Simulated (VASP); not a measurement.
# MoW3S8 in VASP: notebook, part 2 of 2

VASP 6.6.1. Earlier steps stand in the parts before.

## (3) Single point, PBE

This run uses another cell than the first one, of 23.25 Å³/atom.

Contents of INCAR:

```
ALGO     = Normal         # electronic algorithm
EDIFF    = 1E-6           # SCF threshold, eV
ENCUT    = 500            # plane-wave cutoff, eV
GGA      = PE             # functional
GGA_COMPAT= F            
ISIF     = 2              # what is computed and relaxed
ISMEAR   = 0              # smearing method
LASPH    = T              # aspherical terms in the spheres
LCHARG   = T              # write CHGCAR
LELF     = T              # ELF
LREAL    = F              # projectors in reciprocal space
LVHAR    = T            
LWAVE    = F              # write WAVECAR
NBANDS   = 64             # bands
NELM     = 120            # most SCF steps
PREC     = Accurate       # precision mode
SIGMA    = 0.1            # smearing width, eV
```

Contents of KPOINTS:

```
k-points
0
Gamma
  4 2 2
```

Contents of POSCAR:

```
MoW3S8
1.0
    0.0010062959      0.0365152251      5.5187619128
    6.3732031645      0.0014888236      0.0016702025
    0.0005278160      7.9343029633      0.0526478228
Mo W S
1 3 8
Direct
    0.3335912683      0.0000069701      0.0000428120
    0.8338112942      0.7502616426     -0.0000224449
    0.8336707098      0.2496319187     -0.0000037645
    0.3315387822      0.4999382280      1.0000045551
    0.6713392637      0.0000273260      0.8024008333
    0.1704220793      0.2501168644      0.8023514355
    0.6698869940      0.5000883685      0.8024995888
    0.1704876909      0.7501143871      0.8023675871
    0.6638332468     -0.0000888795      0.1975011737
    0.1627930104      0.2499780133      0.1976823757
    0.6623885062      0.4999703595      0.1975482619
    0.1629038339      0.7499548012      0.1976275864
```

Potentials or basis: VASP PAW PBE potentials, release 64 (Mo_sv, W_sv, S).

Command:

```bash
> cat potpaw_PBE.64/Mo_sv/POTCAR potpaw_PBE.64/W_sv/POTCAR potpaw_PBE.64/S/POTCAR > POTCAR
> mpirun -np 1 vasp_std > vasp.out
```

OUTCAR:

```text
EDIFF = 1E-6
   ENCUT = 500
   GGA = PE
   ISIF = 2
   ISMEAR = 0
   LASPH = T
   LREAL = F
   NELM = 120
   PREC = Accurate

 ion  position               nearest neighbor table
   1  0.334  0.000  0.000-  12 2.42  10 2.42   6 2.42   8 2.42   9 2.42   5 2.42   3 3.18   2 3.19
                             2 3.19   4 3.19   3 3.19   4 3.19
   2  0.834  0.750  1.000-   9 2.41   5 2.41  12 2.42   8 2.42   7 2.42  11 2.42   4 3.18   3 3.18
                             1 3.19   1 3.19   3 3.19   4 3.20
   3  0.834  0.250  1.000-   9 2.41   5 2.41  10 2.42   6 2.42   7 2.42  11 2.42   4 3.18   2 3.18
                             1 3.18   1 3.19   2 3.19   4 3.20
   4  0.332  0.500  0.000-   6 2.41  12 2.41   8 2.41  10 2.41   7 2.42  11 2.42   2 3.18   3 3.18
                             1 3.19   1 3.19   3 3.20   2 3.20
   5  0.671  0.000  0.802-   2 2.41   3 2.41   1 2.42
   6  0.170  0.250  0.802-   4 2.41   3 2.42   1 2.42
   7  0.670  0.500  0.802-   3 2.42   2 2.42   4 2.42
   8  0.170  0.750  0.802-   4 2.41   2 2.42   1 2.42
   9  0.664  1.000  0.198-   3 2.41   2 2.41   1 2.42
[... 1008 lines left out ...]
     64       7.1441      0.00000

------------------------ aborting loop because EDIFF is reached ----------------------------------------

  FORCE on cell =-STRESS in cart. coord.  units (eV):
  Direction    XX          YY          ZZ          XY          YZ          ZX
  --------------------------------------------------------------------------------------
  -------------------------------------------------------------------------------------
  Total       -0.0696053     -0.0203213      0.1300265     -0.0049144      0.0101167     -0.0479519
  in kB       -0.3996350     -0.1166738      0.7465402     -0.0282155      0.0580844     -0.2753133
  external PRESSURE =       0.0767438 kB  Pullay stress =       0.0000000 kB

 VOLUME and BASIS-vectors are now :
 -----------------------------------------------------------------------------
  energy-cutoff  :      500.00
  volume of cell :      279.05
      direct lattice vectors                 reciprocal lattice vectors
     0.001006296  0.036515225  5.518761913    -0.000047208 -0.001202397  0.181208026
     6.373203164  0.001488824  0.001670202     0.156906980 -0.000010249 -0.000028543
     0.000527816  7.934302963  0.052647823    -0.000029225  0.126040551 -0.000833950

 POSITION                                       TOTAL-FORCE (eV/Angst)
 -----------------------------------------------------------------------------------
      0.00038      0.01252      1.84101         0.000630     -0.009369     -0.001089
      4.78294      7.96569      4.65551        -0.005517      0.000854     -0.005442
      1.59232      7.96509      4.65389         0.015429     -0.002431      0.011136
      3.18654      0.01289      1.83052         0.009148      0.003240      0.007054
      0.00127      6.39101      3.74721         0.001287     -0.005573     -0.004537
      1.59464      6.37269      0.98318        -0.005050     -0.007156     -0.002564
      3.18826      6.39248      3.74003        -0.002760     -0.008800     -0.001220
      4.78123      6.37357      0.98438        -0.001836     -0.009955      0.000140
      6.37341      1.59276      3.67561        -0.001662      0.016562     -0.003870
      1.59343      1.57479      0.90924        -0.003776      0.007273      0.002106
      3.18718      1.59234      3.66680        -0.003679      0.002754     -0.002634
      4.77988      1.57510      0.91068        -0.002213      0.012600      0.000920
 -----------------------------------------------------------------------------------
    total drift:                               -0.000075     -0.000101     -0.000399

  FREE ENERGIE OF THE ION-ELECTRON SYSTEM (eV)
  ---------------------------------------------------
  free  energy   TOTEN  =       -92.9890016105 eV

  energy  without entropy=      -92.9890016105  energy(sigma->0) =      -92.98900161
```

stdout:

```text
POSCAR found type information on POSCAR MoW S
 POSCAR found :  3 types and      12 ions
 scaLAPACK will be used
 LDA part: xc-table for (Slater+PW92), standard interpolation
 POSCAR, INCAR and KPOINTS ok, starting setup
 FFT: planning ... GRIDC
 FFT: planning ... GRID_SOFT
 FFT: planning ... GRID
 WAVECAR not read
 entering main loop
```

Wall time 5.3 min (1 thread of Oxide Virtual Turin-like, shared host); peak memory 0.39 GiB.

What came out:

* Free energy: -92.9890 eV
* Pressure: 0.0 GPa
* Largest force: 0.019 eV/Å
* Band gap on the k mesh: 1.79 eV (least direct gap 2.07 eV)

Forces on the atoms (eV/Å):
```
Mo   0.001 -0.009 -0.001
W   -0.006  0.001 -0.005
W    0.015 -0.002  0.011
W    0.009  0.003  0.007
S    0.001 -0.006 -0.005
S   -0.005 -0.007 -0.003
S   -0.003 -0.009 -0.001
S   -0.002 -0.010  0.000
S   -0.002  0.017 -0.004
S   -0.004  0.007  0.002
S   -0.004  0.003 -0.003
S   -0.002  0.013  0.001
```

Levels at points of the mesh, in eV from the valence-band top:
```csv
k point,band 50,band 51,band 52,band 53,band 54,band 55
"(0.00, 0.00, 0.00)",-0.70,-0.66,-0.26,2.16,2.22,2.57
"(0.50, 0.00, 0.00)",-0.94,-0.94,-0.92,1.96,2.09,2.22
"(0.00, 0.50, 0.00)",-0.71,-0.27,-0.27,1.80,1.91,2.01
"(0.50, 0.50, 0.00)",-1.00,-0.98,-0.97,1.79,1.95,1.99
"(0.00, 0.00, 0.50)",-0.69,-0.65,0.00,2.25,2.32,2.59
"(0.50, 0.00, 0.50)",-0.90,-0.89,-0.88,2.19,2.23,2.34
"(0.00, 0.50, 0.50)",-0.65,-0.26,-0.26,1.82,1.99,2.14
"(0.50, 0.50, 0.50)",-0.98,-0.97,-0.95,1.93,2.07,2.17
```

Caveat: the k points lie up to 0.49 Å⁻¹ apart; spin-orbit coupling is left out, which moves the levels of the heavy elements.
